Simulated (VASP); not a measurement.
# Li2Pd (P6/mmm) in VASP: single point with PBEsol

Aim: the single point of Li2Pd with PBEsol.

Everything below comes from runs of VASP 6.6.1. Logs are shortened: lines on timing, memory, paths and dates and some standing lists are left out, and cuts for length are marked.

### Step 1. The cell of the first run

The structure is hexagonal, space group P6/mmm (No. 191). The conventional cell has a = 4.222 Å, b = 4.222 Å, c = 2.724 Å, α = 90.00°, β = 90.00°, γ = 120.00°. Li (site symmetry -6m2) has 5 Li at 2.44 to 2.72 Å and 6 Pd at 2.79 Å within 3.2 Å. Within 3.6 Å of Pd (site symmetry 6/mmm) lie 2 Pd at 2.72 Å and 12 Li at 2.79 Å.

### Step 2. Single point, PBEsol, collinear spin, zero start

INCAR

```
  PREC = Accurate
  ENCUT = 520
  EDIFF = 1E-6
  ISMEAR = 1
  SIGMA = 0.1
  LREAL = False
  LASPH = True
  NELM = 150
  ALGO = Normal
  ISIF = 2
  LWAVE = False
  LCHARG = False
  ISPIN = 2
  MAGMOM = 0 0 0
  LORBIT = 11
  LMAXMIX = 4
  GGA = PS
  NBANDS = 19
```

KPOINTS

```
regular mesh
0
Gamma
  6 6 8
```

POSCAR

```
Li2Pd
1.0
    4.2220000000      0.0000000000      0.0000000000
   -2.1110000000      3.6563590000      0.0000000000
    0.0000000000      0.0000000000      2.7240000000
Li Pd
2 1
Direct
    0.3333333333      0.6666666667      0.5000000000
    0.6666666667      0.3333333333      0.5000000000
    0.0000000000      0.0000000000      0.0000000000
```

Potentials or basis: VASP PAW PBE potentials, release 64 (Li_sv, Pd).

On the command line:

```
$ cat potpaw_PBE.64/Li_sv/POTCAR potpaw_PBE.64/Pd/POTCAR > POTCAR
$ mpirun -np 1 vasp_std > vasp.out
```

OUTCAR:

```text
PREC = Accurate
   ENCUT = 520
   EDIFF = 1E-6
   ISMEAR = 1
   LREAL = False
   LASPH = True
   NELM = 150
   ISIF = 2
   ISPIN = 2
   LORBIT = 11
   GGA = PS

 ion  position               nearest neighbor table
   1  0.333  0.667  0.500-   2 2.44   2 2.44   2 2.44   3 2.79   3 2.79   3 2.79   3 2.79   3 2.79
                             3 2.79
   2  0.667  0.333  0.500-   1 2.44   1 2.44   1 2.44   3 2.79   3 2.79   3 2.79   3 2.79   3 2.79
                             3 2.79
   3  0.000  0.000  0.000-   1 2.79   1 2.79   2 2.79   2 2.79   1 2.79   2 2.79   1 2.79   2 2.79
                             2 2.79   2 2.79   1 2.79   1 2.79

  LATTYP: Found a hexagonal cell.
 ALAT       =     4.2220000000
 C/A-ratio  =     0.6451918522

  Lattice vectors:

 A1 = (   4.2220000000,   0.0000000000,   0.0000000000)
 A2 = (  -2.1110000000,   3.6563590000,   0.0000000000)
 A3 = (   0.0000000000,   0.0000000000,   2.7240000000)

Analysis of symmetry for initial positions (statically):
=====================================================================
 Subroutine PRICEL returns:
 Original cell was already a primitive cell.

 Routine SETGRP: Setting up the symmetry group for a
 hexagonal supercell.

 Subroutine GETGRP returns: Found 24 space group operations
 (whereof 24 operations were pure point group operations)
 out of a pool of 24 trial point group operations.

The static configuration has the point symmetry D_6h.

Analysis of symmetry for dynamics (positions and initial velocities):
=====================================================================
 Subroutine PRICEL returns:
 Original cell was already a primitive cell.

 Routine SETGRP: Setting up the symmetry group for a
 hexagonal supercell.

 Subroutine GETGRP returns: Found 24 space group operations
 (whereof 24 operations were pure point group operations)
 out of a pool of 24 trial point group operations.

The dynamic configuration has the point symmetry D_6h.

Analysis of structural, dynamic, and magnetic symmetry:
=====================================================================
 Subroutine PRICEL returns:
 Original cell was already a primitive cell.

 Routine SETGRP: Setting up the symmetry group for a
 hexagonal supercell.

 Subroutine GETGRP returns: Found 24 space group operations
 (whereof 24 operations were pure point group operations)
 out of a pool of 24 trial point group operations.

The overall configuration has the point symmetry D_6h.

 Subroutine INISYM returns: Found 24 space group operations
 (whereof 24 operations are pure point group operations),
 and found     1 'primitive' translations

----------------------------------------------------------------------------------------

                                     Primitive cell

  volume of cell :      42.0508

  direct lattice vectors                    reciprocal lattice vectors
     4.222000000  0.000000000  0.000000000     0.236854571  0.136748060  0.000000000
    -2.111000000  3.656359000  0.000000000     0.000000000  0.273496120  0.000000000
     0.000000000  0.000000000  2.724000000     0.000000000  0.000000000  0.367107195

  length of vectors
     4.222000000  4.221999779  2.724000000     0.273496106  0.273496120  0.367107195

  position of ions in fractional coordinates (direct lattice)
     0.333333333  0.666666667  0.500000000
     0.666666667  0.333333333  0.500000000
     0.000000000  0.000000000  0.000000000

  ion indices of the primitive-cell ions
   primitive index   ion index
                 1           1
                 2           2
                 3           3

----------------------------------------------------------------------------------------

 KPOINTS: regular mesh

Automatic generation of k-mesh.
 Grid dimensions read from file:
 generate k-points for:    6    6    8

 Generating k-lattice:

  Cartesian coordinates                     Fractional coordinates (reciprocal lattice)
     0.039475762  0.022791343  0.000000000     0.166666667  0.000000000  0.000000000
     0.000000000  0.045582687  0.000000000     0.000000000  0.166666667  0.000000000
     0.000000000  0.000000000  0.045888399     0.000000000  0.000000000  0.125000000

  Length of vectors
     0.045582684  0.045582687  0.045888399

  Shift w.r.t. Gamma in fractional coordinates (k-lattice)
     0.000000000  0.000000000  0.000000000

 Subroutine IBZKPT returns following result:
 ===========================================

 Found     35 irreducible k-points:

 Following reciprocal coordinates:
            Coordinates               Weight
  0.000000  0.000000  0.000000      1.000000
  0.166667 -0.000000  0.000000      6.000000
  0.333333 -0.000000  0.000000      6.000000
  0.500000 -0.000000  0.000000      3.000000
  0.166667  0.166667  0.000000      6.000000
  0.333333  0.166667  0.000000     12.000000
[... 16 lines left out ...]
  0.166667 -0.000000  0.375000     12.000000
  0.333333 -0.000000  0.375000     12.000000
 [... further k-points ...]
   k-points           NKPTS =     35   k-points in BZ     NKDIM =     35   number of bands    NBANDS=     19
   number of dos      NEDOS =    301   number of ions     NIONS =      3
   total plane-waves  NPLWV =  20480
   dimension x,y,z NGX =    32 NGY =   32 NGZ =   20
   dimension x,y,z NGXF=    64 NGYF=   64 NGZF=   40
   ions per type =               2   1
   NGX,Y,Z   is equivalent  to a cutoff of  12.60, 12.60, 12.21 a.u.
   NGXF,Y,Z  is equivalent  to a cutoff of  25.20, 25.20, 24.41 a.u.
 SYSTEM =  unknown system
   PREC   = accura    normal or accurate (medium, high low for compatibility)
   ISTART =      0    job   : 0-new  1-cont  2-samecut
   ICHARG =      2    charge: 1-file 2-atom 10-const
   ISPIN  =      2    spin polarized calculation?
   LNONCOLLINEAR =      F non collinear calculations
   LSORBIT =      F    spin-orbit coupling
   LASPH  =      T    aspherical Exc in radial PAW
   ENCUT  =  520.0 eV  38.22 Ry    6.18 a.u.   7.85  7.85  5.06*2*pi/ulx,y,z
   NELM   =    150;   NELMIN=  2; NELMDL= -5     # of ELM steps
   EDIFF  = 0.1E-05   stopping-criterion for ELM
   LREAL  =      F    real-space projection
   EDIFFG = 0.1E-04   stopping-criterion for IOM
   NSW    =      0    number of steps for IOM
   IBRION =     -1    ionic relax: 0-MD 1-quasi-New 2-CG
   NFREE  =      0    steps in history (QN), initial steepest desc. (CG)
   ISIF   =      2    stress and relaxation
   ISYM   =      2    0-nonsym 1-usesym 2-fastsym
   POTIM  = 0.5000    time-step for ionic-motion
   TEBEG  =    0.0;   TEEND  =   0.0 temperature during run
   PSTRESS=    0.0 pullay stress
   NELECT =      16.0000    total number of electrons
   NUPDOWN=      -1.0000    fix difference up-down
   EMIN   =  10.00;   EMAX   =-10.00  energy-range for DOS
   EFERMI =   0.00;   METHOD = LEGACY
   ISMEAR =     1;   SIGMA  =   0.10  broadening in eV -4-tet -1-fermi 0-gaus
   EFERMI_NEDOS =   21; number of points for ismear=-14 and -15
   IALGO  =     38    algorithm
   IMIX   =      4    mixing-type and parameters
     AMIX     =   0.40;   BMIX     =  1.00
     AMIX_MAG =   1.60;   BMIX_MAG =  1.00
  volume/ion in A,a.u.               =      14.02        94.59
  Fermi-wavevector in a.u.,A,eV,Ry     =   1.186288  2.241759 19.147193  1.407279
  Thomas-Fermi vector in A             =   2.322464
   LORBIT       =     11    0 simple, 1 ext, 2 COOP (PROOUT), +10 PAW based schemes
   GGA     = PS    functional components
   LHFCALC =     F    Hartree Fock is set to
   AEXX    =    0.0000 exact exchange contribution
   IVDW    =     0    specifies the selected vdW correction
   LEPSILON=     F    determine dielectric tensor
   LRPA    =     F    only Hartree local field effects (RPA)
 spin polarized calculation
 Methfessel and Paxton  Order N= 1 SIGMA  =   0.10
  energy-cutoff  :      520.00
  volume of cell :       42.05
 maximum number of plane-waves:      1150
 NGX is ok and might be reduce to    32
   NGX = 15   NGY = 15   NGZ = 11

 number of electron      15.9999996 magnetization       0.0000130

 number of electron      15.9999996 magnetization      -0.0000120

 Free energy of the ion-electron system (eV)
  ---------------------------------------------------
  ext. energy  EPLUGINS =         0.00000000
  ---------------------------------------------------
  free energy    TOTEN  =       -10.87251558 eV

  energy without entropy =      -10.87197723  energy(sigma->0) =      -10.87233613

 E-fermi :   4.2562     XC(G=0):  -9.9417

 val. band max:        4.2155840642   @ k =   0.3333   0.1667   0.1250
 cond. band min:       4.2963716051   @ k =   0.5000  -0.0000   0.3750
 fundamental gap:      0.0807875409
 Fermi energy:         4.2562067003

 spin component 1

 k-point     1 :       0.0000    0.0000    0.0000
  band No.  band energies     occupation
      1     -40.7588      1.00000
      2     -40.6563      1.00000
      3      -0.7168      1.00000
      4       0.8414      1.00000
      5       1.5172      1.00000
      6       1.5172      1.00000
[... 11 lines left out ...]
     18      26.8164      0.00000
     19      26.8164      0.00000

 k-point     2 :       0.1667   -0.0000    0.0000
  band No.  band energies     occupation
      1     -40.7526      1.00000
      2     -40.6623      1.00000
      3      -0.5163      1.00000
      4       0.8975      1.00000
      5       1.5145      1.00000
      6       1.6655      1.00000
[... 11 lines left out ...]
     18      24.7979      0.00000
     19      25.8696      0.00000

 k-point     3 :       0.3333   -0.0000    0.0000
  band No.  band energies     occupation
      1     -40.7367      1.00000
      2     -40.6778      1.00000
      3      -0.1010      1.00000
      4       1.0787      1.00000
      5       1.6906      1.00000
      6       2.0339      1.00000
[... 434 lines left out ...]
      1     -40.7308      1.00000
      2     -40.6443      1.00000
      3       1.1896      1.00000
      4       1.4834      1.00000
      5       1.5214      1.00000
      6       2.1783      1.00000
[... 11 lines left out ...]
     18      19.2792      0.00000
     19      20.0771      0.00000

 k-point    24 :       0.3333   -0.0000    0.3750
  band No.  band energies     occupation
      1     -40.7160      1.00000
      2     -40.6593      1.00000
      3       1.2003      1.00000
      4       1.3805      1.00000
      5       1.7644      1.00000
      6       2.5030      1.00000
[... 11 lines left out ...]
     18      20.6904      0.00000
     19      21.6785      0.00000

 [... further k-points ...]

 spin component 2

 k-point     1 :       0.0000    0.0000    0.0000
  band No.  band energies     occupation
      1     -40.7589      1.00000
      2     -40.6564      1.00000
      3      -0.7168      1.00000
      4       0.8414      1.00000
      5       1.5171      1.00000
      6       1.5171      1.00000
[... 11 lines left out ...]
     18      26.8164      0.00000
     19      26.8164      0.00000

 k-point     2 :       0.1667   -0.0000    0.0000
  band No.  band energies     occupation
      1     -40.7526      1.00000
      2     -40.6624      1.00000
      3      -0.5163      1.00000
      4       0.8976      1.00000
      5       1.5145      1.00000
      6       1.6655      1.00000
[... 11 lines left out ...]
     18      24.7978      0.00000
     19      25.8867      0.00000

 k-point     3 :       0.3333   -0.0000    0.0000
  band No.  band energies     occupation
      1     -40.7368      1.00000
      2     -40.6779      1.00000
      3      -0.1010      1.00000
      4       1.0787      1.00000
      5       1.6906      1.00000
      6       2.0339      1.00000
[... 434 lines left out ...]
      1     -40.7309      1.00000
      2     -40.6443      1.00000
      3       1.1896      1.00000
      4       1.4834      1.00000
      5       1.5214      1.00000
      6       2.1783      1.00000
[... 11 lines left out ...]
     18      19.2791      0.00000
     19      20.0771      0.00000

 k-point    24 :       0.3333   -0.0000    0.3750
  band No.  band energies     occupation
      1     -40.7160      1.00000
      2     -40.6594      1.00000
      3       1.2003      1.00000
      4       1.3805      1.00000
      5       1.7644      1.00000
      6       2.5030      1.00000
[... 11 lines left out ...]
     18      20.6904      0.00000
     19      21.6785      0.00000

 [... further k-points ...]

------------------------ aborting loop because EDIFF is reached ----------------------------------------

  FORCE on cell =-STRESS in cart. coord.  units (eV):
  Direction    XX          YY          ZZ          XY          YZ          ZX
  --------------------------------------------------------------------------------------
  -------------------------------------------------------------------------------------
  Total       -0.4743346     -0.4743345     -0.6333244      0.0000000      0.0000000      0.0000000
  in kB      -18.0726250    -18.0726225    -24.1302952      0.0000000      0.0000000      0.0000000
  external PRESSURE =     -20.0918476 kB  Pullay stress =       0.0000000 kB

 VOLUME and BASIS-vectors are now :
 -----------------------------------------------------------------------------
  energy-cutoff  :      520.00
  volume of cell :       42.05
      direct lattice vectors                 reciprocal lattice vectors
     4.222000000  0.000000000  0.000000000     0.236854571  0.136748060  0.000000000
    -2.111000000  3.656359000  0.000000000     0.000000000  0.273496120  0.000000000
     0.000000000  0.000000000  2.724000000     0.000000000  0.000000000  0.367107195

 POSITION                                       TOTAL-FORCE (eV/Angst)
 -----------------------------------------------------------------------------------
     -0.00000      2.43757      1.36200        -0.000000      0.000000      0.000000
      2.11100      1.21879      1.36200         0.000000      0.000000      0.000000
      0.00000      0.00000      0.00000        -0.000000      0.000000      0.000000
 -----------------------------------------------------------------------------------
    total drift:                                0.000000     -0.000000     -0.000000

  FREE ENERGIE OF THE ION-ELECTRON SYSTEM (eV)
  ---------------------------------------------------
  free  energy   TOTEN  =       -10.8725155757 eV

  energy  without entropy=      -10.8719772278  energy(sigma->0) =      -10.87233613

 total charge

# of ion       s       p       d       tot
------------------------------------------
    1        2.037   0.069   0.000   2.106
    2        2.037   0.069   0.000   2.106
    3        0.552   0.280   8.569   9.401
--------------------------------------------------
tot          4.627   0.418   8.569  13.613

 magnetization (x)

# of ion       s       p       d       tot
------------------------------------------
    1       -0.000   0.000   0.000   0.000
    2       -0.000   0.000   0.000   0.000
    3        0.000   0.000   0.000   0.000
--------------------------------------------------
tot          0.000   0.000   0.000   0.000
```

It took 40 s on 1 thread of AMD EPYC 7R43 (Zen 3), shared host; peak memory 0.16 GiB.

What came out:

| Quantity | Value |
| --- | --- |
| Free energy | -10.8725 eV |
| Band gap on the k mesh | zero (filled and empty bands overlap) |
| Net moment | 0.00 μB per cell |
| Valence electrons inside the program's atomic spheres | Li 2.11; Pd 9.40 |

Caveat: the cutoff is under 1.25 times the usual one of these potentials, so pressure, stress and relaxed cells hold a basis-set (Pulay) error; the PAW data sets were made with another functional, which shifts forces and pressure a little.
